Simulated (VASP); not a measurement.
# Ta2O5 (P1) in VASP: single point with PBEsol

Aim: the single point of Ta2O5 with PBEsol.

Everything below comes from runs of VASP 6.6.1. Logs are shortened: lines on timing, memory, paths and dates and some standing lists are left out, and cuts for length are marked.

**1. The cell of the first run**

The typed cell holds 14 atoms: a = 5.241 Å, b = 5.241 Å, c = 9.583 Å, α = 90.00°, β = 90.00°, γ = 90.00°.

**2. Single point, PBEsol (atoms moved at random)**

File INCAR:

```
SYSTEM = Ta2O5
PREC = Accurate
ENCUT = 520
EDIFF = 1E-6
ISMEAR = 0
SIGMA = 0.05
LREAL = .FALSE.
LASPH = .TRUE.
NELM = 100
ALGO = Normal
ISIF = 2
LWAVE = .FALSE.
LCHARG = .FALSE.
GGA = PS
NBANDS = 65
```

File KPOINTS:

```
Automatic mesh
0
G
  4 4 4
  0 0 0
```

File POSCAR:

```
Ta2O5
1.0
    0.0000000000     -5.2407336425      0.0000000000
   -5.2407336425      0.0000000000      0.0000000000
    0.0000000000      0.0000000000     -9.5828864636
Ta O
4 10
Direct
    0.5017505635      0.5466585530      0.2759606099
    0.9877008424      0.9958557024      0.8272943361
    0.5244054298      0.4999113381      0.7036334516
    1.0064559267      1.0034245221      0.1962576407
    0.5422234862      0.4308425245      0.4887731957
    0.0022323592      0.9797304853      1.0006324214
    0.2166149314      0.7812198792      0.2695512690
    0.7527685916      0.2368823150      0.7563997663
    0.7229590860      0.2256787318      0.2504007587
    0.2274317485      0.7856654171      0.7357404682
    0.2784358465      0.2323413209      0.7410309057
    0.7729576983      0.7837891157      0.2396141542
    0.2290150575      0.2689904627      0.2691642932
    0.7350484325      0.7290096324      0.7455467293
```

Potentials or basis: VASP PAW PBE potentials, release 64 (Ta_pv, O).

Launch:

```bash
> cat potpaw_PBE.64/Ta_pv/POTCAR potpaw_PBE.64/O/POTCAR > POTCAR
> mpirun -np 1 vasp_std > vasp.out
```

OUTCAR:

```text
SYSTEM = Ta2O5
   PREC = Accurate
   ENCUT = 520
   EDIFF = 1E-6
   ISMEAR = 0
   LREAL = .FALSE.
   LASPH = .TRUE.
   NELM = 100
   ISIF = 2
   GGA = PS

 ion  position               nearest neighbor table
   1  0.502  0.547  0.276-  12 1.92   7 1.94  13 2.04   9 2.06   5 2.14
   2  0.988  0.996  0.827-   6 1.66  10 1.89   8 1.89  14 2.08  11 2.13   4 3.54
   3  0.524  0.500  0.704-  14 1.68   8 1.89  11 1.94   5 2.09  10 2.18
   4  0.006  0.003  0.196-  12 1.73   7 1.75   6 1.88  13 1.95   9 1.96   2 3.54
   5  0.542  0.431  0.489-   3 2.09   1 2.14
   6  0.002  0.980  0.001-   2 1.66   4 1.88
   7  0.217  0.781  0.270-   4 1.75   1 1.94
   8  0.753  0.237  0.756-   2 1.89   3 1.89
   9  0.723  0.226  0.250-   4 1.96   1 2.06
  10  0.227  0.786  0.736-   2 1.89   3 2.18
  11  0.278  0.232  0.741-   3 1.94   2 2.13
  12  0.773  0.784  0.240-   4 1.73   1 1.92
  13  0.229  0.269  0.269-   4 1.95   1 2.04
  14  0.735  0.729  0.746-   3 1.68   2 2.08

  LATTYP: Found a simple tetragonal cell.
 ALAT       =     5.2407336425
 C/A-ratio  =     1.8285391163

  Lattice vectors:

 A1 = (   0.0000000000,  -5.2407336425,   0.0000000000)
 A2 = (  -5.2407336425,   0.0000000000,   0.0000000000)
 A3 = (   0.0000000000,   0.0000000000,  -9.5828864636)

Analysis of symmetry for initial positions (statically):
=====================================================================
 Subroutine PRICEL returns:
 Original cell was already a primitive cell.

 Routine SETGRP: Setting up the symmetry group for a
 simple tetragonal supercell.

 Subroutine GETGRP returns: Found  1 space group operations
 (whereof  1 operations were pure point group operations)
 out of a pool of 16 trial point group operations.

The static configuration has the point symmetry C_1 .

Analysis of symmetry for dynamics (positions and initial velocities):
=====================================================================
 Subroutine PRICEL returns:
 Original cell was already a primitive cell.

 Routine SETGRP: Setting up the symmetry group for a
 simple tetragonal supercell.

 Subroutine GETGRP returns: Found  1 space group operations
 (whereof  1 operations were pure point group operations)
 out of a pool of 16 trial point group operations.

The dynamic configuration has the point symmetry C_1 .

 Subroutine INISYM returns: Found  1 space group operations
 (whereof  1 operations are pure point group operations),
 and found     1 'primitive' translations

----------------------------------------------------------------------------------------

                                     Primitive cell

  volume of cell :     263.1967

  direct lattice vectors                    reciprocal lattice vectors
     0.000000000 -5.240733643  0.000000000     0.000000000 -0.190812979  0.000000000
    -5.240733643  0.000000000  0.000000000    -0.190812979  0.000000000  0.000000000
     0.000000000  0.000000000 -9.582886464     0.000000000  0.000000000 -0.104352692

  length of vectors
     5.240733643  5.240733643  9.582886464     0.190812979  0.190812979  0.104352692

  position of ions in fractional coordinates (direct lattice)
     0.501750564  0.546658553  0.275960610
     0.987700842  0.995855702  0.827294336
     0.524405430  0.499911338  0.703633452
     0.006455927  0.003424522  0.196257641
     0.542223486  0.430842525  0.488773196
     0.002232359  0.979730485  0.000632421
     0.216614931  0.781219879  0.269551269
     0.752768592  0.236882315  0.756399766
     0.722959086  0.225678732  0.250400759
     0.227431749  0.785665417  0.735740468
     0.278435847  0.232341321  0.741030906
     0.772957698  0.783789116  0.239614154
     0.229015057  0.268990463  0.269164293
     0.735048433  0.729009632  0.745546729

  ion indices of the primitive-cell ions
   primitive index   ion index
                 1           1
                 2           2
                 3           3
                 4           4
                 5           5
                 6           6
                 7           7
                 8           8
                 9           9
                10          10
                11          11
                12          12
                13          13
                14          14

----------------------------------------------------------------------------------------

 KPOINTS: Automatic mesh

Automatic generation of k-mesh.
 Grid dimensions read from file:
 generate k-points for:    4    4    4

 Generating k-lattice:

  Cartesian coordinates                     Fractional coordinates (reciprocal lattice)
     0.000000000 -0.047703245  0.000000000     0.250000000  0.000000000  0.000000000
    -0.047703245  0.000000000  0.000000000     0.000000000  0.250000000  0.000000000
     0.000000000  0.000000000 -0.026088173     0.000000000  0.000000000  0.250000000

  Length of vectors
     0.047703245  0.047703245  0.026088173

  Shift w.r.t. Gamma in fractional coordinates (k-lattice)
     0.000000000  0.000000000  0.000000000

 Subroutine IBZKPT returns following result:
 ===========================================

 Found     36 irreducible k-points:

 Following reciprocal coordinates:
            Coordinates               Weight
  0.000000  0.000000  0.000000      1.000000
  0.250000  0.000000  0.000000      2.000000
  0.000000  0.250000  0.000000      2.000000
  0.500000  0.000000  0.000000      1.000000
  0.000000  0.500000  0.000000      1.000000
  0.250000  0.250000  0.000000      2.000000
[... 16 lines left out ...]
 -0.250000  0.500000  0.250000      2.000000
  0.500000 -0.250000  0.250000      2.000000
 [... further k-points ...]
   k-points           NKPTS =     36   k-points in BZ     NKDIM =     36   number of bands    NBANDS=     65
   number of dos      NEDOS =    301   number of ions     NIONS =     14
   total plane-waves  NPLWV = 115200
   dimension x,y,z NGX =    40 NGY =   40 NGZ =   72
   dimension x,y,z NGXF=    80 NGYF=   80 NGZF=  144
   ions per type =               4  10
   NGX,Y,Z   is equivalent  to a cutoff of  12.69, 12.69, 12.49 a.u.
   NGXF,Y,Z  is equivalent  to a cutoff of  25.38, 25.38, 24.98 a.u.
 SYSTEM =  Ta2O5
   PREC   = accura    normal or accurate (medium, high low for compatibility)
   ISTART =      0    job   : 0-new  1-cont  2-samecut
   ICHARG =      2    charge: 1-file 2-atom 10-const
   ISPIN  =      1    spin polarized calculation?
   LNONCOLLINEAR =      F non collinear calculations
   LSORBIT =      F    spin-orbit coupling
   LASPH  =      T    aspherical Exc in radial PAW
   ENCUT  =  520.0 eV  38.22 Ry    6.18 a.u.   9.74  9.74 17.82*2*pi/ulx,y,z
   NELM   =    100;   NELMIN=  2; NELMDL= -5     # of ELM steps
   EDIFF  = 0.1E-05   stopping-criterion for ELM
   LREAL  =      F    real-space projection
   EDIFFG = 0.1E-04   stopping-criterion for IOM
   NSW    =      0    number of steps for IOM
   IBRION =     -1    ionic relax: 0-MD 1-quasi-New 2-CG
   NFREE  =      0    steps in history (QN), initial steepest desc. (CG)
   ISIF   =      2    stress and relaxation
   ISYM   =      2    0-nonsym 1-usesym 2-fastsym
   POTIM  = 0.5000    time-step for ionic-motion
   TEBEG  =    0.0;   TEEND  =   0.0 temperature during run
   PSTRESS=    0.0 pullay stress
   NELECT =     104.0000    total number of electrons
   NUPDOWN=      -1.0000    fix difference up-down
   EMIN   =  10.00;   EMAX   =-10.00  energy-range for DOS
   EFERMI =   0.00;   METHOD = LEGACY
   ISMEAR =     0;   SIGMA  =   0.05  broadening in eV -4-tet -1-fermi 0-gaus
   EFERMI_NEDOS =   21; number of points for ismear=-14 and -15
   IALGO  =     38    algorithm
   IMIX   =      4    mixing-type and parameters
     AMIX     =   0.40;   BMIX     =  1.00
     AMIX_MAG =   1.60;   BMIX_MAG =  1.00
  volume/ion in A,a.u.               =      18.80       126.87
  Fermi-wavevector in a.u.,A,eV,Ry     =   1.201321  2.270168 19.635552  1.443172
  Thomas-Fermi vector in A             =   2.337133
   LORBIT       =      0    0 simple, 1 ext, 2 COOP (PROOUT), +10 PAW based schemes
   GGA     = PS    functional components
   LHFCALC =     F    Hartree Fock is set to
   AEXX    =    0.0000 exact exchange contribution
   IVDW    =     0    specifies the selected vdW correction
   LEPSILON=     F    determine dielectric tensor
   LRPA    =     F    only Hartree local field effects (RPA)
 non-spin polarized calculation
 Gauss-broadening in eV      SIGMA  =   0.05
  energy-cutoff  :      520.00
  volume of cell :      263.20
 maximum number of plane-waves:      7144
 NGX is ok and might be reduce to    40
   NGX = 19   NGY = 19   NGZ = 35

 number of electron     103.9999995 magnetization

 Free energy of the ion-electron system (eV)
  ---------------------------------------------------
  ext. energy  EPLUGINS =         0.00000000
  ---------------------------------------------------
  free energy    TOTEN  =      -132.87860236 eV

  energy without entropy =     -132.87860236  energy(sigma->0) =     -132.87860236

 E-fermi :   0.6883     XC(G=0):  -8.2535

 val. band max:        0.4240679558   @ k =   0.2500   0.0000   0.0000
 cond. band min:       1.1668049772   @ k =   0.0000   0.0000   0.0000
 fundamental gap:      0.7427370213
 Fermi energy:         0.6882714240

 k-point     1 :       0.0000    0.0000    0.0000
  band No.  band energies     occupation
      1     -36.0681      2.00000
      2     -35.9505      2.00000
      3     -35.9235      2.00000
      4     -35.7541      2.00000
      5     -35.5290      2.00000
      6     -35.3553      2.00000
[... 1597 lines left out ...]
     63       4.6273      0.00000
     64       4.9192      0.00000

 [... further k-points ...]

 [bands above 64 left out]

------------------------ aborting loop because EDIFF is reached ----------------------------------------

  FORCE on cell =-STRESS in cart. coord.  units (eV):
  Direction    XX          YY          ZZ          XY          YZ          ZX
  --------------------------------------------------------------------------------------
  -------------------------------------------------------------------------------------
  Total       10.5931110     11.1447026      9.4592216      7.9634684      5.9676139     -1.6520403
  in kB       64.4842404     67.8419852     57.5818304     48.4766194     36.3271045    -10.0565887
  external PRESSURE =      63.3026853 kB  Pullay stress =       0.0000000 kB

 VOLUME and BASIS-vectors are now :
 -----------------------------------------------------------------------------
  energy-cutoff  :      520.00
  volume of cell :      263.20
      direct lattice vectors                 reciprocal lattice vectors
     0.000000000 -5.240733643  0.000000000     0.000000000 -0.190812979  0.000000000
    -5.240733643  0.000000000  0.000000000    -0.190812979  0.000000000  0.000000000
     0.000000000  0.000000000 -9.582886464     0.000000000  0.000000000 -0.104352692

 POSITION                                       TOTAL-FORCE (eV/Angst)
 -----------------------------------------------------------------------------------
     -2.86489     -2.62954     -2.64450         6.770413     -0.231377     -6.643005
     -5.21901     -5.17628     -7.92787        -0.668408     -2.374227     15.336675
     -2.61990     -2.74827     -6.74284         5.911245      7.946037      6.625404
     -0.01795     -0.03383     -1.88071       -10.006759     -0.776991      0.844742
     -2.25793     -2.84165     -4.68386        -2.930511      0.463416      0.999735
     -5.13451     -0.01170     -0.00606         0.581442     -0.746723     -8.765831
     -4.09417     -1.13522     -2.58308         4.050127     -5.173799     -1.831701
     -1.24144     -3.94506     -7.24849         0.184561     -0.913003     -1.030350
     -1.18272     -3.78884     -2.39956        -3.047104      0.675509      1.121440
     -4.11746     -1.19191     -7.05052         2.250371     -0.596153     -0.978938
     -1.21764     -1.45921     -7.10122        -0.878258      1.980398     -2.261632
     -4.10763     -4.05087     -2.29620         5.985029      6.153536     -1.303955
     -1.40971     -1.20021     -2.57937        -1.626437     -0.789351      1.391488
     -3.82055     -3.85219     -7.14449        -6.575711     -5.617272     -3.504070
 -----------------------------------------------------------------------------------
    total drift:                               -0.000307     -0.000052     -0.000202

  FREE ENERGIE OF THE ION-ELECTRON SYSTEM (eV)
  ---------------------------------------------------
  free  energy   TOTEN  =      -132.8786023581 eV

  energy  without entropy=     -132.8786023581  energy(sigma->0) =     -132.87860236
```

Wall time 12 min (1 thread of Intel Xeon Platinum 8259CL at 2.50GHz (Skylake/Cascade Lake), shared host); peak memory 0.6 GiB.

What came out:

```
Free energy            : -132.8786 eV
Pressure               : 6.3 GPa
Largest force          : 15.534 eV/Å
Band gap on the k mesh : 0.74 eV (least direct gap 0.78 eV)
```

Forces in eV/Å, atoms in the order of the input:
```
Ta    6.770  -0.231  -6.643
Ta   -0.668  -2.374  15.337
Ta    5.911   7.946   6.625
Ta  -10.007  -0.777   0.845
O    -2.931   0.463   1.000
O     0.581  -0.747  -8.766
O     4.050  -5.174  -1.832
O     0.185  -0.913  -1.030
O    -3.047   0.676   1.121
O     2.250  -0.596  -0.979
O    -0.878   1.980  -2.262
O     5.985   6.154  -1.304
O    -1.626  -0.789   1.391
O    -6.576  -5.617  -3.504
```

Levels at points of the mesh, in eV from the valence-band top:
```tsv
k point	band 50	band 51	band 52	band 53	band 54	band 55
(0.00, 0.00, 0.00)	-0.96	-0.60	-0.03	0.74	1.04	1.23
(0.50, 0.00, 0.00)	-1.56	-1.37	-0.04	1.17	1.48	2.06
(0.00, 0.50, 0.00)	-1.00	-0.89	-0.49	1.19	1.53	2.08
(0.50, 0.50, 0.00)	-1.79	-1.48	-1.29	1.13	1.32	1.75
(0.00, 0.00, 0.50)	-0.97	-0.60	-0.04	0.89	1.12	1.34
(0.50, 0.00, 0.50)	-1.54	-1.36	-0.04	1.18	1.51	2.18
(0.00, 0.50, 0.50)	-1.00	-0.89	-0.49	1.15	1.73	2.10
(0.50, 0.50, 0.50)	-1.78	-1.48	-1.29	1.24	1.48	1.85
```

Caveat: the cell differs from its parent crystal (atoms moved at random); the cell stands under pressure; the PAW data sets were made with another functional, which shifts forces and pressure a little; spin-orbit coupling is left out, which moves the levels of the heavy elements.
